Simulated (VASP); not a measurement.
# MgSc3 (P-6m2) in VASP: notebook, part 2 of 2

VASP 6.6.1. The steps go on from the part before.

## 3. Single point, PBEsol

This run uses another cell than the first one, of 24.71 Å³/atom.

INCAR

```
SYSTEM = MgSc3
ALGO     = Normal         ! electronic algorithm
EDIFF    = 1E-6           ! SCF threshold, eV
ENCUT    = 600            ! plane-wave cutoff, eV
GGA      = PS             ! functional
GGA_COMPAT= .FALSE.      
ISIF     = 2              ! what is computed and relaxed
ISMEAR   = -1             ! smearing method
LASPH    = .TRUE.         ! aspherical terms in the spheres
LCHARG   = .FALSE.        ! write CHGCAR
LREAL    = .FALSE.        ! projectors in reciprocal space
LWAVE    = .FALSE.        ! write WAVECAR
NBANDS   = 26             ! bands
NELM     = 120            ! most SCF steps
PREC     = Accurate       ! precision mode
SIGMA    = 0.1            ! smearing width, eV
```

KPOINTS

```
k-points
0
G
  6 6 2
  0 0 0
```

POSCAR

```
MgSc3
1.0
    3.2766588682      0.0000000000      0.0000000000
   -1.6383289347      2.8376696985      0.0000000000
    0.0000000000      0.0000000000     10.6317366046
Mg Sc
1 3
Direct
    0.0000000000      0.0000000000      0.5000000000
    0.3333333333      0.6666666667      0.7538968972
    0.0000000000      0.0000000000      0.0000000000
    0.3333333333      0.6666666667      0.2461031028
```

Potentials or basis: VASP PAW PBE potentials, release 64 (Mg, Sc_sv).

On the command line:

```console
$ cat potpaw_PBE.64/Mg/POTCAR potpaw_PBE.64/Sc_sv/POTCAR > POTCAR
$ mpirun -np 1 vasp_std > vasp.out
```

OUTCAR:

```text
SYSTEM = MgSc3
   EDIFF = 1E-6
   ENCUT = 600
   GGA = PS
   ISIF = 2
   ISMEAR = -1
   LASPH = .TRUE.
   LREAL = .FALSE.
   NELM = 120
   PREC = Accurate

 ion  position               nearest neighbor table
   1  0.000  0.000  0.500-   2 3.30   4 3.30   2 3.30   4 3.30   2 3.30   4 3.30
   2  0.333  0.667  0.754-   3 3.23   3 3.23   3 3.23   1 3.30   1 3.30   1 3.30
   3  0.000  0.000  0.000-   2 3.23   4 3.23   2 3.23   4 3.23   2 3.23   4 3.23
   4  0.333  0.667  0.246-   3 3.23   3 3.23   3 3.23   1 3.30   1 3.30   1 3.30

  LATTYP: Found a hexagonal cell.
 ALAT       =     3.2766588682
 C/A-ratio  =     3.2446882731

  Lattice vectors:

 A1 = (   3.2766588682,   0.0000000000,   0.0000000000)
 A2 = (  -1.6383289347,   2.8376696985,   0.0000000000)
 A3 = (   0.0000000000,   0.0000000000,  10.6317366046)

Analysis of symmetry for initial positions (statically):
=====================================================================
 Subroutine PRICEL returns:
 Original cell was already a primitive cell.

 Routine SETGRP: Setting up the symmetry group for a
 hexagonal supercell.

 Subroutine GETGRP returns: Found 12 space group operations
 (whereof 12 operations were pure point group operations)
 out of a pool of 24 trial point group operations.

The static configuration has the point symmetry D_3h.

Analysis of symmetry for dynamics (positions and initial velocities):
=====================================================================
 Subroutine PRICEL returns:
 Original cell was already a primitive cell.

 Routine SETGRP: Setting up the symmetry group for a
 hexagonal supercell.

 Subroutine GETGRP returns: Found 12 space group operations
 (whereof 12 operations were pure point group operations)
 out of a pool of 24 trial point group operations.

The dynamic configuration has the point symmetry D_3h.

 Subroutine INISYM returns: Found 12 space group operations
 (whereof 12 operations are pure point group operations),
 and found     1 'primitive' translations

----------------------------------------------------------------------------------------

                                     Primitive cell

  volume of cell :      98.8547

  direct lattice vectors                    reciprocal lattice vectors
     3.276658868  0.000000000  0.000000000     0.305188926  0.176200862  0.000000000
    -1.638328935  2.837669699  0.000000000     0.000000000  0.352401832  0.000000000
     0.000000000  0.000000000 10.631736605     0.000000000  0.000000000  0.094058011

  length of vectors
     3.276658868  3.276658514 10.631736605     0.352401794  0.352401832  0.094058011

  position of ions in fractional coordinates (direct lattice)
     0.000000000  0.000000000  0.500000000
     0.333333333  0.666666667  0.753896897
     0.000000000  0.000000000  0.000000000
     0.333333333  0.666666667  0.246103103

  ion indices of the primitive-cell ions
   primitive index   ion index
                 1           1
                 2           2
                 3           3
                 4           4

----------------------------------------------------------------------------------------
[... 27 lines left out ...]
  0.000000  0.000000  0.000000      1.000000
  0.166667 -0.000000  0.000000      6.000000
  0.333333  0.000000  0.000000      6.000000
  0.500000 -0.000000  0.000000      3.000000
  0.166667  0.166667  0.000000      6.000000
  0.333333  0.166667  0.000000     12.000000
  0.333333  0.333333  0.000000      2.000000
  0.000000  0.000000  0.500000      1.000000
  0.166667 -0.000000  0.500000      6.000000
  0.333333  0.000000  0.500000      6.000000
  0.500000 -0.000000  0.500000      3.000000
  0.166667  0.166667  0.500000      6.000000
  0.333333  0.166667  0.500000     12.000000
  0.333333  0.333333  0.500000      2.000000
   k-points           NKPTS =     14   k-points in BZ     NKDIM =     14   number of bands    NBANDS=     26
   number of dos      NEDOS =    301   number of ions     NIONS =      4
   total plane-waves  NPLWV =  70560
   dimension x,y,z NGX =    28 NGY =   28 NGZ =   90
   dimension x,y,z NGXF=    56 NGYF=   56 NGZF=  180
   ions per type =               1   3
   NGX,Y,Z   is equivalent  to a cutoff of  14.21, 14.21, 14.07 a.u.
   NGXF,Y,Z  is equivalent  to a cutoff of  28.41, 28.41, 28.15 a.u.
 SYSTEM =  MgSc3
   PREC   = accura    normal or accurate (medium, high low for compatibility)
   ISTART =      0    job   : 0-new  1-cont  2-samecut
   ICHARG =      2    charge: 1-file 2-atom 10-const
   ISPIN  =      1    spin polarized calculation?
   LNONCOLLINEAR =      F non collinear calculations
   LSORBIT =      F    spin-orbit coupling
   LASPH  =      T    aspherical Exc in radial PAW
   ENCUT  =  600.0 eV  44.10 Ry    6.64 a.u.   6.54  6.54 21.23*2*pi/ulx,y,z
   NELM   =    120;   NELMIN=  2; NELMDL= -5     # of ELM steps
   EDIFF  = 0.1E-05   stopping-criterion for ELM
   LREAL  =      F    real-space projection
   EDIFFG = 0.1E-04   stopping-criterion for IOM
   NSW    =      0    number of steps for IOM
   IBRION =     -1    ionic relax: 0-MD 1-quasi-New 2-CG
   NFREE  =      0    steps in history (QN), initial steepest desc. (CG)
   ISIF   =      2    stress and relaxation
   ISYM   =      2    0-nonsym 1-usesym 2-fastsym
   POTIM  = 0.5000    time-step for ionic-motion
   TEBEG  =    0.0;   TEEND  =   0.0 temperature during run
   PSTRESS=    0.0 pullay stress
   NELECT =      35.0000    total number of electrons
   NUPDOWN=      -1.0000    fix difference up-down
   EMIN   =  10.00;   EMAX   =-10.00  energy-range for DOS
   EFERMI =   0.00;   METHOD = LEGACY
   ISMEAR =    -1;   SIGMA  =   0.10  broadening in eV -4-tet -1-fermi 0-gaus
   EFERMI_NEDOS =   21; number of points for ismear=-14 and -15
   IALGO  =     38    algorithm
   IMIX   =      4    mixing-type and parameters
     AMIX     =   0.40;   BMIX     =  1.00
     AMIX_MAG =   1.60;   BMIX_MAG =  1.00
  volume/ion in A,a.u.               =      24.71       166.78
  Fermi-wavevector in a.u.,A,eV,Ry     =   1.158151  2.188588 18.249673  1.341313
  Thomas-Fermi vector in A             =   2.294756
   LORBIT       =      0    0 simple, 1 ext, 2 COOP (PROOUT), +10 PAW based schemes
   GGA     = PS    functional components
   LHFCALC =     F    Hartree Fock is set to
   AEXX    =    0.0000 exact exchange contribution
   IVDW    =     0    specifies the selected vdW correction
   LEPSILON=     F    determine dielectric tensor
   LRPA    =     F    only Hartree local field effects (RPA)
 non-spin polarized calculation
  energy-cutoff  :      600.00
  volume of cell :       98.85
 maximum number of plane-waves:      3342
 NGX is ok and might be reduce to    28
   NGX = 13   NGY = 13   NGZ = 43

 number of electron      35.0000002 magnetization

 Free energy of the ion-electron system (eV)
  ---------------------------------------------------
  ext. energy  EPLUGINS =         0.00000000
  ---------------------------------------------------
  free energy    TOTEN  =       -21.48806404 eV

  energy without entropy =      -21.27878138  energy(sigma->0) =      -21.38342271

 E-fermi :   3.1998     XC(G=0):  -9.5598

 val. band max:        3.1507147674   @ k =   0.1667   0.1667   0.5000
 cond. band min:       3.2431680147   @ k =   0.3333   0.3333   0.0000
 fundamental gap:      0.0924532474
 Fermi energy:         3.1997684327

 k-point     1 :       0.0000    0.0000    0.0000
  band No.  band energies     occupation
      1     -46.1309      2.00000
      2     -46.1287      2.00000
      3     -45.8651      2.00000
      4     -24.9350      2.00000
      5     -24.8663      2.00000
      6     -24.6856      2.00000
[... 395 lines left out ...]
     25       5.6325      0.00000
     26       5.8401      0.00000

------------------------ aborting loop because EDIFF is reached ----------------------------------------

  FORCE on cell =-STRESS in cart. coord.  units (eV):
  Direction    XX          YY          ZZ          XY          YZ          ZX
  --------------------------------------------------------------------------------------
  -------------------------------------------------------------------------------------
  Total       -1.2815617     -1.2815616     -1.2670462     -0.0000002     -0.0000000      0.0000000
  in kB      -20.7707808    -20.7707790    -20.5355222     -0.0000037     -0.0000000      0.0000000
  external PRESSURE =     -20.6923607 kB  Pullay stress =       0.0000000 kB

 VOLUME and BASIS-vectors are now :
 -----------------------------------------------------------------------------
  energy-cutoff  :      600.00
  volume of cell :       98.85
      direct lattice vectors                 reciprocal lattice vectors
     3.276658868  0.000000000  0.000000000     0.305188926  0.176200862  0.000000000
    -1.638328935  2.837669699  0.000000000     0.000000000  0.352401832  0.000000000
     0.000000000  0.000000000 10.631736605     0.000000000  0.000000000  0.094058011

 POSITION                                       TOTAL-FORCE (eV/Angst)
 -----------------------------------------------------------------------------------
      0.00000      0.00000      5.31587        -0.000000      0.000000      0.000000
      0.00000      1.89178      8.01523         0.000000     -0.000000      0.148713
      0.00000      0.00000      0.00000         0.000000      0.000000      0.000000
      0.00000      1.89178      2.61650        -0.000000     -0.000000     -0.148713
 -----------------------------------------------------------------------------------
    total drift:                                0.000000     -0.000000     -0.000000

  FREE ENERGIE OF THE ION-ELECTRON SYSTEM (eV)
  ---------------------------------------------------
  free  energy   TOTEN  =       -21.4880640439 eV

  energy  without entropy=      -21.2787813753  energy(sigma->0) =      -21.38342271
```

Wall time 79 s (1 thread of Intel Xeon 8481C, shared host); peak memory 0.26 GiB.

What came out:

* Free energy: -21.4881 eV
* Pressure: -2.1 GPa
* Largest force: 0.149 eV/Å
* Band gap on the k mesh: zero (an odd number of electrons rules out a gap without spin polarisation)

Forces on the atoms (eV/Å):
```
Mg   0.000  0.000  0.000
Sc   0.000  0.000  0.149
Sc   0.000  0.000  0.000
Sc   0.000  0.000 -0.149
```

Caveat: the k points lie up to 0.37 Å⁻¹ apart, too coarse for converged energies and pressures of a metal; the PAW data sets were made with another functional, which shifts forces and pressure a little.

## 4. Single point, PBEsol

This run uses another cell than the first one, of 23.60 Å³/atom.

INCAR

```
  PREC = Accurate
  ENCUT = 600
  EDIFF = 1E-6
  ISMEAR = -1
  SIGMA = 0.1
  LREAL = False
  LASPH = True
  NELM = 120
  ALGO = Normal
  ISIF = 2
  LWAVE = False
  LCHARG = False
  GGA = PS
  NBANDS = 26
  GGA_COMPAT = False
```

KPOINTS

```
Automatic mesh
0
Gamma
  6 6 2
```

POSCAR

```
MgSc3
1.0
    3.2264694561      0.0000000000      0.0000000000
   -1.6132342363      2.7942043945      0.0000000000
    0.0000000000      0.0000000000     10.4692644387
Mg Sc
1 3
Direct
    0.0000000000      0.0000000000      0.5000000000
    0.3333333333      0.6666666667      0.7566242818
    0.0000000000      0.0000000000      0.0000000000
    0.3333333333      0.6666666667      0.2433757182
```

On the command line:

```console
$ cat potpaw_PBE.64/Mg/POTCAR potpaw_PBE.64/Sc_sv/POTCAR > POTCAR
$ mpirun -np 1 vasp_std > vasp.out
```

Run time: 95 s. Hardware: 1 thread of Intel Xeon 8481C, shared host; peak memory 0.25 GiB.

The run converged. Its results:

```yaml
Free_energy: -21.5196 eV
Pressure: 0.2 GPa
Largest_force: 0.011 eV/Å
Band_gap_on_the_k_mesh: zero (an odd number of electrons rules out a gap without spin polarisation)
```

Forces on the atoms (eV/Å):
```
Mg   0.000  0.000  0.000
Sc   0.000  0.000  0.011
Sc   0.000  0.000  0.000
Sc   0.000  0.000 -0.011
```

Stress tensor (GPa, compression positive):
```
0.03 0.00 0.00
0.00 0.03 0.00
0.00 0.00 0.48
```

Levels at points of the mesh, in eV from the Fermi level:
| k point | band 15 | band 16 | band 17 | band 18 | band 19 | band 20 |
| --- | --- | --- | --- | --- | --- | --- |
| (0.00, 0.00, 0.00) | -3.95 | -1.69 | -0.25 | 0.86 | 1.52 | 1.62 |
| (0.50, 0.00, 0.00) | -1.41 | -1.13 | -0.40 | -0.39 | 0.14 | 0.16 |
| (0.00, 0.00, 0.50) | -2.59 | -2.57 | -0.23 | 0.83 | 1.57 | 1.62 |
| (0.50, 0.00, 0.50) | -1.43 | -1.19 | -0.42 | -0.29 | -0.07 | 0.26 |

Caveat: the k points lie up to 0.37 Å⁻¹ apart, too coarse for converged energies and pressures of a metal; the PAW data sets were made with another functional, which shifts forces and pressure a little.

## 5. The runs side by side

```tsv
cell	gap on the mesh (eV)	pressure (GPa)	largest force (eV/Å)
a = 3.281, b = 3.281, c = 10.645 Å, angles 90.0, 90.0, 120.0°, 4 atoms, atomic positions A	none	-2.2	0.16
a = 3.277, b = 3.277, c = 10.632 Å, angles 90.0, 90.0, 120.0°, 4 atoms, atomic positions B	none	-2.1	0.15
a = 3.226, b = 3.226, c = 10.469 Å, angles 90.0, 90.0, 120.0°, 4 atoms, atomic positions C	none	0.2	0.01
```

Alike in all rows: task single point; level PBEsol; potentials or basis VASP PAW PBE potentials, release 64 (Mg, Sc_sv); no spin polarisation; k mesh 6 × 6 × 2; cutoff (eV) 600; smearing fermi-dirac 0.1 eV.

Caveats: all runs use coarse meshes; the PAW data sets were made with another functional, which shifts forces and pressure a little.

Total energies depend on the potentials used, so only differences within one code and one set of settings carry meaning.

The gap in the log of VASP goes by the Fermi energy; the results here count the filled bands.